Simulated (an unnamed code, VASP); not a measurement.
# Cross-check of AlCo between VASP and the unnamed code

One calculation is typed for both programs; each brings its own data sets. How far apart do they land? The cell is taken from a series of runs on this material, whose earlier steps may have relaxed, scaled, displaced or heated it; both programs get it as it stands.

Method: plane waves, with VASP 6.6.1 beside it; PBEsol, in the unnamed code.

## Step 1: Starting point

It takes space group R-3m (No. 166, trigonal). The conventional cell has a = 4.071 Å, b = 4.071 Å, c = 4.847 Å, α = 90.00°, β = 90.00°, γ = 120.00°. Al has 8 Co at 2.42 to 2.49 Å nearest. Co has 8 Al at 2.42 to 2.49 Å nearest. Farther neighbours are not listed.

Coordinates:

```
Al Co
1.0
     2.85192   -0.02673   -0.02673
    -0.02673    2.85192   -0.02673
    -0.02673   -0.02673    2.85192
Al Co
1 1
Direct
  0.00000 0.00000 0.00000
  0.50000 0.50000 0.50000
```

## Step 2: VASP: zone-centre phonons, PBEsol

Second derivatives magnify differences that forces hide, and they need a tight electronic threshold.

Lines of VASP's logs that name or quote its potential files are left out.

File INCAR:

```
SYSTEM = AlCo
PREC = Accurate
ENCUT = 600
EDIFF = 1E-08
NELM = 120
ISMEAR = 1
SIGMA = 0.2
LREAL = .FALSE.
ALGO = Normal
GGA = PS
NBANDS = 12
LASPH = .TRUE.
LORBIT = 11
LWAVE = .FALSE.
LCHARG = .FALSE.
ISIF = 2
IBRION = 8
GGA_COMPAT = .FALSE.
KPAR = 2
```

File POSCAR:

```
AlCo
1.0
    2.8519181680     -0.0267349392     -0.0267349392
   -0.0267349392      2.8519181680     -0.0267349392
   -0.0267349392     -0.0267349392      2.8519181680
Al Co
1 1
Direct
    0.0000000000      0.0000000000      0.0000000000
    0.5000000000      0.5000000000      0.5000000000
```

File KPOINTS:

```
Automatic mesh
0
Gamma
16 16 16
0 0 0
```

Potentials, in the order of the species: Al and Co (PBE family, release 64).

Command:

```sh
mpirun -np 2 vasp_std
```

Numbers of over 12 decimals in the logs are rounded to 6 here.

The log of the run:

```text
[banner, memory and clock lines left out]
running    2 mpi-ranks, on    1 nodes
 distrk:  each k-point on    1 cores,    2 groups
 distr:  one band on    1 cores,    1 groups

 POSCAR found type information on POSCAR AlCo
 POSCAR found :  2 types and       2 ions
|                                                                             |
|               ----> ADVICE to this user running VASP <----                  |
|                                                                             |
|     You enforced a specific xc type in the INCAR file but a different       |
|     [... a line on the potential file left out ...]
|     I HOPE YOU KNOW WHAT YOU ARE DOING!                                     |
|                                                                             |

 LDA part: xc-table for (Slater+PW92), standard interpolation
 POSCAR, INCAR and KPOINTS ok, starting setup
 FFT: planning ... GRIDC
 FFT: planning ... GRID_SOFT
 FFT: planning ... GRID
 WAVECAR not read
 entering main loop
       N       E                     dE             d eps       ncg     rms          rms(c)
DAV:   1     0.395086998031E+02    0.39509E+02   -0.58552E+03 10048   0.118E+03
DAV:   2    -0.131845796370E+02   -0.52693E+02   -0.48702E+02 10260   0.191E+02
DAV:   3    -0.149294535441E+02   -0.17449E+01   -0.17276E+01 12044   0.412E+01
DAV:   4    -0.149572909615E+02   -0.27837E-01   -0.27827E-01 11272   0.462E+00
DAV:   5    -0.149582176023E+02   -0.92664E-03   -0.92661E-03 12272   0.941E-01    0.133E+01
DAV:   6    -0.181326596000E+02   -0.31744E+01   -0.70726E+01 11108   0.113E+02    0.188E+01
DAV:   7    -0.131009543300E+02    0.50317E+01   -0.32839E+01 11256   0.723E+01    0.191E+00
DAV:   8    -0.130716576177E+02    0.29297E-01   -0.21675E-01 10876   0.376E+00    0.119E+00
DAV:   9    -0.130575086808E+02    0.14149E-01   -0.22296E-02 13420   0.187E+00    0.331E-01
DAV:  10    -0.130569412166E+02    0.56746E-03   -0.50310E-04 11544   0.175E-01    0.137E-01
DAV:  11    -0.130569212448E+02    0.19972E-04   -0.21551E-05 12648   0.419E-02    0.137E-02
DAV:  12    -0.130569206170E+02    0.62780E-06   -0.15231E-06 13396   0.127E-02    0.542E-03
DAV:  13    -0.130569205403E+02    0.76673E-07   -0.17829E-07 11648   0.350E-03    0.836E-04
DAV:  14    -0.130569205708E+02   -0.30544E-07   -0.47315E-09  6968   0.843E-04    0.276E-04
DAV:  15    -0.130569205792E+02   -0.83579E-08   -0.10274E-09  5908   0.343E-04
   1 F= -.13056921E+02 E0= -.13057486E+02  d E =0.169540E-02
 Linear response reoptimize wavefunctions to high precision
DAV:   1    -0.130569205815E+02   -0.22868E-08   -0.30923E-10  6476   0.188E-04
DAV:   2    -0.130569205815E+02   -0.15348E-10   -0.68396E-11  5608   0.955E-05
 Linear response DOF=           2
 Linear response progress:
  Degree of freedom:   1/  2
       N       E                     dE             d eps       ncg     rms          rms(c)
RMM:   1    -0.594541006561E-02   -0.59454E-02    0.18158E-03 59620   0.620E-01
RMM:   2    -0.565988318198E-02    0.28553E-03   -0.12120E-04 39557   0.221E-01    0.589E-02
RMM:   3    -0.564839141105E-02    0.11492E-04   -0.11125E-04 42686   0.811E-02    0.289E-02
RMM:   4    -0.572441953652E-02   -0.76028E-04   -0.42961E-05 42707   0.482E-02    0.595E-03
RMM:   5    -0.573026895185E-02   -0.58494E-05   -0.26686E-06 43918   0.122E-02    0.222E-03
RMM:   6    -0.573152603710E-02   -0.12571E-05   -0.15984E-07 40406   0.438E-03    0.146E-03
RMM:   7    -0.573167249993E-02   -0.14646E-06   -0.43989E-08 39676   0.251E-03    0.642E-04
RMM:   8    -0.573151602578E-02    0.15647E-06   -0.11202E-08 46850   0.725E-04    0.311E-04
RMM:   9    -0.573182600841E-02   -0.30998E-06   -0.86087E-10 46704   0.190E-04    0.535E-05
RMM:  10    -0.573183208999E-02   -0.60816E-08   -0.12030E-10 47751   0.608E-05    0.171E-05
 first order change of Fermi-energy  -0.12460E-03
 force on displaced ion       1 direction 1 :  -7.099  -0.630  -0.630
 Linear response progress:
  Degree of freedom:   2/  2
       N       E                     dE             d eps       ncg     rms          rms(c)
RMM:   1    -0.167733151639E+00   -0.16773E+00   -0.10535E-01 39600   0.258E+00
RMM:   2    -0.167448467571E+00    0.28468E-03   -0.25722E-03 39621   0.530E-01    0.165E-01
RMM:   3    -0.167376414757E+00    0.72053E-04   -0.17162E-04 41623   0.109E-01    0.986E-02
RMM:   4    -0.167727370029E+00   -0.35096E-03   -0.21517E-04 44152   0.111E-01    0.725E-03
RMM:   5    -0.167696093887E+00    0.31276E-04   -0.51133E-06 45792   0.235E-02    0.526E-03
RMM:   6    -0.167682021337E+00    0.14073E-04   -0.35383E-07 41071   0.698E-03    0.405E-03
RMM:   7    -0.167647073820E+00    0.34948E-04   -0.11732E-07 38669   0.479E-03    0.220E-04
RMM:   8    -0.167644083421E+00    0.29904E-05   -0.19766E-08 47610   0.138E-03    0.131E-04
RMM:   9    -0.167644674193E+00   -0.59077E-06   -0.22793E-09 48434   0.346E-04    0.319E-05
RMM:  10    -0.167644668285E+00    0.59080E-08   -0.47222E-10 48564   0.950E-05    0.180E-05
 first order change of Fermi-energy  -0.10952E-02
 force on displaced ion       2 direction 1 :  -7.102  -0.628  -0.628
 Linear response finished
```

Parts of OUTCAR (step 2):

```text
ion  position               nearest neighbor table
   1  0.000  0.000  0.000-   2 2.42   2 2.42   2 2.49   2 2.49   2 2.49   2 2.49   2 2.49   2 2.49

  LATTYP: Found a trigonal (rhomboedric) cell.
 ALAT       =     2.8521687802
 COS(alpha) =    -0.0186575841

 Subroutine GETGRP returns: Found 12 space group operations
 (whereof 12 operations were pure point group operations)

The static configuration has the point symmetry D_3d.

 Found    417 irreducible k-points:

   k-points           NKPTS =    417   k-points in BZ     NKDIM =    417   number of bands    NBANDS=     12

   dimension x,y,z NGX =    24 NGY =   24 NGZ =   24
   dimension x,y,z NGXF=    48 NGYF=   48 NGZF=   48

   ENCUT  =  600.0 eV  44.10 Ry    6.64 a.u.   5.70  5.70  5.70*2*pi/ulx,y,z

   NELECT =      12.0000    total number of electrons

 k-points in reciprocal lattice and weights: Automatic mesh
   0.00000000  0.00000000  0.00000000       0.000
   0.06250000 -0.00000000  0.00000000       0.001
   0.12500000 -0.00000000  0.00000000       0.001
   0.18750000 -0.00000000 -0.00000000       0.001
   0.25000000 -0.00000000  0.00000000       0.001
   0.31250000 -0.00000000 -0.00000000       0.001
   0.37500000 -0.00000000 -0.00000000       0.001
   0.43750000 -0.00000000 -0.00000000       0.001
   0.50000000 -0.00000000  0.00000000       0.001
[...]
-0.43750000  0.50000000  0.43750000       0.001
   0.50000000  0.50000000  0.50000000       0.000

 average (electrostatic) potential at core
       1 -68.9881       2 -77.6401

  Total       -0.7824719     -0.7824719     -0.7824719      0.3957780      0.3957780      0.3957780
  in kB      -54.0609101    -54.0609101    -54.0609101     27.3442697     27.3442697     27.3442697
  external PRESSURE =     -54.0609101 kB  Pullay stress =       0.0000000 kB

  energy-cutoff  :      600.00
  volume of cell :       23.19
      direct lattice vectors                 reciprocal lattice vectors
     2.851918168 -0.026734939 -0.026734939     0.350703419  0.003318735  0.003318735
    -0.026734939  2.851918168 -0.026734939     0.003318735  0.350703419  0.003318735
    -0.026734939 -0.026734939  2.851918168     0.003318735  0.003318735  0.350703419

 POSITION                                       TOTAL-FORCE (eV/Angst)
 -----------------------------------------------------------------------------------
      0.00000      0.00000      0.00000        -0.000000      0.000000      0.000000
      1.39922      1.39922      1.39922         0.000000     -0.000000      0.000000
 -----------------------------------------------------------------------------------
    total drift:                                0.000000     -0.000000     -0.000000

 Eigenvectors and eigenvalues of the dynamical matrix
 ----------------------------------------------------

   1 f  =   10.505900 THz    66.010514 2PiTHz  350.439090 cm-1    43.448890 meV
             X         Y         Z           dx          dy          dz
      0.000000  0.000000  0.000000     0.478173    0.478173    0.478173
      1.399224  1.399224  1.399224    -0.323550   -0.323550   -0.323550

   2 f  =    9.243996 THz    58.081740 2PiTHz  308.346519 cm-1    38.230079 meV
             X         Y         Z           dx          dy          dz
      0.000000  0.000000  0.000000    -0.594784    0.575922    0.018862
      1.399224  1.399224  1.399224     0.402582   -0.389814   -0.012767

   3 f  =    9.243996 THz    58.081740 2PiTHz  308.346519 cm-1    38.230079 meV
             X         Y         Z           dx          dy          dz
      0.000000  0.000000  0.000000    -0.321618   -0.354289    0.675907
      1.399224  1.399224  1.399224     0.217688    0.239802   -0.457490

   4 f/i=    0.000073 THz     0.000457 2PiTHz    0.002424 cm-1     0.000301 meV
             X         Y         Z           dx          dy          dz
      0.000000  0.000000  0.000000    -0.323550   -0.323550   -0.323550
      1.399224  1.399224  1.399224    -0.478173   -0.478173   -0.478173

   5 f/i=    0.001430 THz     0.008984 2PiTHz    0.047692 cm-1     0.005913 meV
             X         Y         Z           dx          dy          dz
      0.000000  0.000000  0.000000    -0.438929    0.331720    0.107209
      1.399224  1.399224  1.399224    -0.648484    0.490091    0.158393

   6 f/i=    0.001430 THz     0.008984 2PiTHz    0.047692 cm-1     0.005913 meV
             X         Y         Z           dx          dy          dz
      0.000000  0.000000  0.000000    -0.129621   -0.315313    0.444934
      1.399224  1.399224  1.399224    -0.191506   -0.465851    0.657357

 ELASTIC MODULI CONTR FROM IONIC RELAXATION (kBar)
 Direction    XX          YY          ZZ          XY          YZ          ZX
 --------------------------------------------------------------------------------
 XX           0.0000      0.0000      0.0000      0.0000      0.0000      0.0000
 YY           0.0000      0.0000      0.0000      0.0000      0.0000      0.0000
 ZZ           0.0000      0.0000      0.0000      0.0000      0.0000      0.0000
 XY           0.0000      0.0000      0.0000      0.0000      0.0000      0.0000
 YZ           0.0000      0.0000      0.0000      0.0000      0.0000      0.0000
 ZX           0.0000      0.0000      0.0000      0.0000      0.0000      0.0000
 --------------------------------------------------------------------------------
```

## Step 3: unnamed code: zone-centre phonons, PBEsol

The unnamed code runs on its PAW soft_1 files.

The same cell, functional, mesh and smearing now go to the unnamed code, which takes its cutoff from its data sets.

File input.yaml:

```yaml
crystal:
  lattice:
    - [2.851918168, -0.0267349392, -0.0267349392]
    - [-0.0267349392, 2.851918168, -0.0267349392]
    - [-0.0267349392, -0.0267349392, 2.851918168]
  atoms:
    - { symbol: Al, position: [0.0, 0.0, 0.0] }
    - { symbol: Co, position: [0.5, 0.5, 0.5] }
kpoints:
  mp_grid: { grid: [16, 16, 16] }
hamiltonian:
  xc: pbesol
  pseudopotentials: { kind: paw, paw: { folder: soft_1 }, xc_functional: pbe }
scf:
  occupations: { method: methfessel_paxton, width: 0.2 }
output:
  eigenvalues: true
phonons:
  method: dfpt
```

Command:

```sh
dft run input.yaml --threads 4 --pin off --max-ram 10240MiB --backend cpu --events-out ev --progress --plain --runs-dir out
```

The log of the run:

```text
Engine: dft, aarch64-unknown-linux-gnu
Pseudopotentials: kind: paw
Pseudopotential: Al, paw, valence charge 3, recommended cutoff 420 eV (normal), soft_1/Al.paw
Pseudopotential: Co, paw, valence charge 17, recommended cutoff 420 eV (normal), soft_1/Co.paw
Functional definition: PBEsol
  exchange = pbesol_x
  correlation = pbesol_c
Crystal: 2 atoms, lattice volume = 23.190 Å³
Basis set: ecut = 420 eV, 455 PW (Γ), exchange–correlation on 40×40×40 points (8 copies of the dense FFT grid, shifted against one another)
Bands: 14, of which v1, the nominal top of the filled ones, is band 10 counted from 1 (9 counted from 0)
Symmetry: 12 space group operations
k-points: 1098 of 4096 (irreducible under 2 space group operations, time reversal used)
Non-local potential: Al, projectors of the file, l = 0: 2, l = 1: 2, l = 2: 1
Non-local potential: Co, projectors of the file, l = 0: 3, l = 1: 2, l = 2: 3, l = 3: 1
PAW form: soft (Blöchl's): semilocal exchange-correlation on the pseudo side does not see the compensation charge
PAW frozen core: Al, regenerated for the run's functional, and the local potential with it (the file was generated under x = pbe(κ = 0.804, μ = 0.219515), c = pbe(β = 0.066725))
PAW frozen core: Co, regenerated for the run's functional, and the local potential with it (the file was generated under x = pbe(κ = 0.804, μ = 0.219515), c = pbe(β = 0.066725))
PAW one-centre angular grid: Al, 110 points (default); XC on 64 Gauss nodes
PAW one-centre angular grid: Co, 590 points (default); XC on 64 Gauss nodes
Initial density: superposition of atomic densities (chi_scale 0.1, normalization cell, long waves kept (reshape's long-wave potential 0.00 eV rms))
Initial wavefunctions: pseudopotential atomic-orbital guess
Functional: x = pbesol(κ = 0.804, μ = 0.123457), c = pbesol(β = 0.046)
SCF iter   1: F=—  HF=-5618.985453 eV  |F-HF|=—  |Δ(HF+E_count)|=         —  Δρ=7.55e-2  dr2=1.14e0  ethr=3.10e-3  ⟨swp⟩=4.0  Hψ=69728  notcnv=0
preconditioner: auto → none  [metal: Δε(μ)=0.007 eV  Ē_g=8.480 eV  σ=0.200 eV  W_gap=0.03  n_scr=6 (ndim 8)  ℏωp=26.7 eV  f_vac=0.000  D(μ)=0.99/eV (n_scr^D=6)  sad-step TF]
SCF iter   2: F=—  HF=-5618.971745 eV  |F-HF|=—  |Δ(HF+E_count)|=   1.37e-2  S|Δr|=    0.00e0  Δρ=7.97e-2  dr2=1.30e0  ethr=3.10e-3  ⟨swp⟩=1.0  Hψ=24156  notcnv=0
SCF iter   3: F=—  HF=-5618.761921 eV  |F-HF|=—  |Δ(HF+E_count)|=   2.10e-1  S|Δr|=    0.00e0  Δρ=1.51e-2  dr2=4.41e-2  ethr=3.10e-3  ⟨swp⟩=2.2  Hψ=21287  notcnv=0
SCF iter   4: F=—  HF=-5618.754811 eV  |F-HF|=—  |Δ(HF+E_count)|=   7.11e-3  S|Δr|=    0.00e0  Δρ=4.30e-3  dr2=3.30e-3  ethr=2.21e-4  ⟨swp⟩=1.1  Hψ=23615  notcnv=0  defer=13
SCF iter   5: F=—  HF=-5618.754089 eV  |F-HF|=—  |Δ(HF+E_count)|=   7.22e-4  S|Δr|=    0.00e0  Δρ=5.66e-4  dr2=6.46e-5  ethr=1.65e-5  ⟨swp⟩=1.3  Hψ=16362  notcnv=0  defer=13
SCF iter   6: F=—  HF=-5618.754072 eV  |F-HF|=—  |Δ(HF+E_count)|=   1.71e-5  S|Δr|=    0.00e0  Δρ=4.21e-5  dr2=2.52e-7  ethr=3.23e-7  ⟨swp⟩=2.3  Hψ=20696  notcnv=0  defer=13
SCF iter   7: F=—  HF=-5618.754066 eV  |F-HF|=—  |Δ(HF+E_count)|=   6.11e-6  S|Δr|=    0.00e0  Δρ=5.02e-6  dr2=3.17e-9  ethr=1.26e-9  ⟨swp⟩=2.2  Hψ=21735  notcnv=0  defer=13
SCF iter   8: F=—  HF=-5618.754066 eV  |F-HF|=—  |Δ(HF+E_count)|=   2.68e-9  S|Δr|=    0.00e0  Δρ=8.06e-7  dr2=5.70e-11  ethr=1.58e-11  ⟨swp⟩=2.3  Hψ=26255  notcnv=0  defer=13
SCF iter   9: F=-5618.754066 eV  HF=-5618.754066 eV  |F-HF|=1.09e-11  |Δ(HF+E_count)|=  4.00e-11  S|Δr|=    0.00e0  Δρ=2.51e-7  dr2=7.52e-12  ethr=1.00e-12  ⟨swp⟩=5.1  Hψ=64542  notcnv=0
SCF 1 converged in 9 iterations: F = -5618.754066 eV  dr2 = 7.52e-12
  greatest PAW one-centre occupation: 1.001 electrons in one spin orbital (limit 2), on the Co atom at site 1 (counted from 0), in its partial waves of l = 1
DFPT response loops at Γ: preconditioner auto → Kerker (q_TF=auto, 2.662 Å⁻¹) (partly filled bands, converged f_vac=0.000); β = 1.00, the filter's whole step (`scf.mixing.beta` (0.50) is not read by the response loops under this deck's `scf.mixing.preconditioner`; to damp them name `kerker` or `kerker_dos`, under which they read `scf.mixing.beta`, and type it under 1.00, their step now; both keys bind the ground state too); Broyden in place of MSR1
SCF converged after 9 iterations
Stability not checked: this state was not tested for a lower state beside it, because cold or Methfessel-Paxton smearing, or corrected tetrahedra, fill the levels in a way that the test cannot read (fill_not_monotonic; see scf.lower_state_search)
Free energy (F): -5618.754066 eV
Harris-Foulkes:  -5618.754066 eV  (|F-HF|=1.09e-11)
Internal energy: -5618.755844 eV  (E = F + TS)
E sigma→0 (E₀):  -5618.754510 eV
Entropy (-TS):   0.001778 eV (0.889 meV/atom)
Fermi energy:    14.314748 eV
--- Per-component energies (eV) ---
  E_band       = -285.836730
  E_kinetic    = 321.962809
  E_local      = -3495.080802  (includes V_loc(G=0)·N_el)
  E_nonlocal   = 449.921407
  E_hartree    = 1577.109208
  E_xc         = -131.180642
  E_vxc        = -150.499897  (∫ρ·V_xc dr)
  E_paw        = -2000.456781  (= ΣΔE_a)
  E_vpaw       = -566.358435  (= ΣTr[D̂ρ^β])
  E_aug_tail   = -0.000024  (compensation charges beyond the density's cutoff)
  E_ewald      = -2341.238577
  E_core_change = 0.207559  (= ΣΔE_core)
  E_smearing   = 0.001778  (= −TS)
  E_closure    = -0.000000  (closes the sum)
  Σ components = -5618.754066   (vs F -5618.754066, Δ=0.00e0)
--- Band table (eV; the first three rows and the last of 1098) ---
  k-point 0: bands = [... 6 lower, 11.3199, 13.4370, 13.5204, 13.5204, 20.1315, 20.2981, 20.2981, 23.0292]
  k-point 1: bands = [... 6 lower, 11.3405, 13.4063, 13.4805, 13.5139, 19.4986, 20.2984, 20.4002, 23.0194]
  k-point 2: bands = [... 6 lower, 11.3998, 13.3023, 13.3709, 13.5164, 18.1831, 20.5979, 20.6965, 22.9907]
  k-point 1097: bands = [... 6 lower, 10.4356, 14.0943, 14.0943, 16.5051, 16.5051, 16.8524, 18.4949, 19.5690]
--- Phonons (Γ-DFPT): 2 representative perturbations + reference, on 1098 of 4096 k-points (Σ response iterations 6) ---
  k mesh reduced under 2 symmetry operations, with k and −k counted as one. Each operation leaves every solved perturbation unchanged. A smaller set is not used because it would not reduce the number of displacements times k-points to solve
  ASR residual: 3.397e-5 → 0.000e0 eV/Å²; symmetrization residual: 2.696e-6 eV/Å²
  ASR residual per site (eV/Å²): 7.03e-6 3.40e-5
  Γ frequencies (cm⁻¹): 0.00 0.00 0.00 307.20 307.20 349.11
  non-analytic LO–TO correction: not included (Born effective charges unavailable; polar crystals: no LO–TO splitting at Γ)
```

Wall time 18 s (4 threads of Arm Neoverse V2, shared host); peak memory 1.3 GiB.

## Step 4: Comparison

Known differences besides the potentials themselves: the data sets hold 20 valence electrons in the unnamed code (on its PAW soft_1 files) and 12 in VASP; the cutoff is 420 eV in the unnamed code and 600 eV in VASP; the unnamed code makes its cores anew for this functional, VASP keeps those of its PBE data sets. Total energies have different zeros and are not compared.

The two programs side by side:

```csv
quantity,unnamed code,VASP,difference
optical mode 1 to 2 (cm⁻¹),307.2,308.3,-0.37 %
optical mode 3 (cm⁻¹),349.1,350.4,-0.38 %
```

Modes are paired by rising frequency, not by their patterns, so a pair may set unlike modes beside each other; they are those without the splitting of longitudinal modes.

## Step 5: What came out

| Quantity | Value |
| --- | --- |
| r.m.s. difference of the optical zone-centre modes, each program's sorted by frequency (zone-centre phonons, PBEsol) | 1.2 cm⁻¹ |

In words: The r.m.s. difference of the optical zone-centre modes, each program's sorted by frequency is 1.2 cm⁻¹ (zone-centre phonons, PBEsol). The data sets hold unlike numbers of valence electrons (20 in the unnamed code and 12 in VASP), so part of the differences may come from the potentials. Such differences can come from data sets, numerical settings and the points named under the comparisons, not from the functional's error against experiment.

[Lines on the potential files, build, host, timing and source positions are cut from VASP's logs without a mark.]

[Logs are printed without paths, hosts, clocks, repeated set-up lines and the standing remarks that a program may print on its own settings, such as how far it seeks lower states.]

[Hosts, paths, dates, database ids (printed as entryN), source tags and the programs' standing remarks are cut or masked in the printed files.]

[VASP runs that did not converge can be left out without a line of their own.]
